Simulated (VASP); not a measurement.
# NbSi2: pressure against volume, fitted and tested on a withheld row

System: NbSi2, 3 Nb and 6 Si in the cell, space group P6_222. From the study “NbSi2 with PBE: from relaxation to properties”.

Method: PBE; plane waves and PAW (Nb_sv, Si) (VASP 6.6.1). Settings shared by all rows: PAW datasets (Nb_sv, Si), PAW release PBE 64, 5×5×3 k-mesh, ENCUT 400 eV, ISMEAR 0, SIGMA 0.05 eV. Spin-orbit coupling is left out; it would split some degenerate bands. The k-sampling is coarse for a metal, so the Fermi level, pressures and the shape of the cell carry errors. With an odd electron count and no spin the cell is a metal by construction. No search among competing phases was made, and a listed structure need not be the one stable at ambient conditions. All values are for a static lattice at zero temperature.

Each row is one run; the cell is scaled evenly and the fractional positions agree within 0.0002.

The table, with one value held back:

```
volume (Å³/atom)  pressure (GPa)
          13.834           12.50
          14.128               ?
          14.422            3.73
          14.717            0.00
          15.011           -3.35
          15.305           -6.36
            15.6           -9.07
```

**Question.** Choose a law, fit it, and give the withheld pressure (volume = 14.128 Å³/atom).

**Law.** The bulk modulus is B = −dP/d ln V, and it changes with volume, so the pressure is fitted as a parabola in u = ln(V/14.717). In symbols, P = c0 + c1 u + c2 u², with pressure in GPa.

**Fit.** Least squares on 6 rows gives c0 = -0.0014938, c1 = -177.912 and c2 = 387.461.

```csv
volume (Å³/atom),u,computed,fit,computed − fit
13.834,-0.061874,12.50,12.490,0.010
14.422,-0.020248,3.73,3.760,-0.030
14.717,0,0.00,-0.001,0.001
15.011,0.01978,-3.35,-3.369,0.019
15.305,0.039176,-6.36,-6.377,0.017
15.6,0.058268,-9.07,-9.053,-0.017
```

At V = 14.717, where u = 0, the slope gives B = −dP/d ln V = 178 GPa. The fit crosses zero pressure at u = -8.4e-6, V = 14.72 Å³/atom.

Shape and fractional positions are held, so this modulus can lie above that of a cell free to relax.

**Prediction.** At volume = 14.128 Å³/atom, u = -0.040845, so the law predicts 7.912 GPa. The computed value is 7.88 GPa, 0.032 below the prediction (0.4 % of it). The row lies between fitted rows, so this is an interpolation. The miss is 1.8 times the rms residual of the fit, 0.018.

Wall times in the study that this comes from, which may hold more runs than are used here (VASP, SCF, PBE, NbSi2, 9 atoms, k-mesh 5×5×3, cutoff 400 eV): 7 runs, 6.8 to 7.8 s each, on 8 MPI ranks of Intel Xeon 6975P-C (Granite Rapids), shared host.

[Lines on the potential files, build, host, timing and source positions are cut from VASP's logs without a mark.]

[Logs are printed without paths, hosts, clocks, repeated set-up lines and the standing remarks that a program may print on its own settings, such as how far it seeks lower states.]

[Hosts, paths, dates, database ids (printed as entryN), source tags and the programs' standing remarks are cut or masked in the printed files.]

[A measured line is paired with the nearest computed mode of its activity, which favours agreement.]

[In band tables of VASP the shares of atoms and orbitals are scaled to a sum of 1 inside the atoms' spheres.]
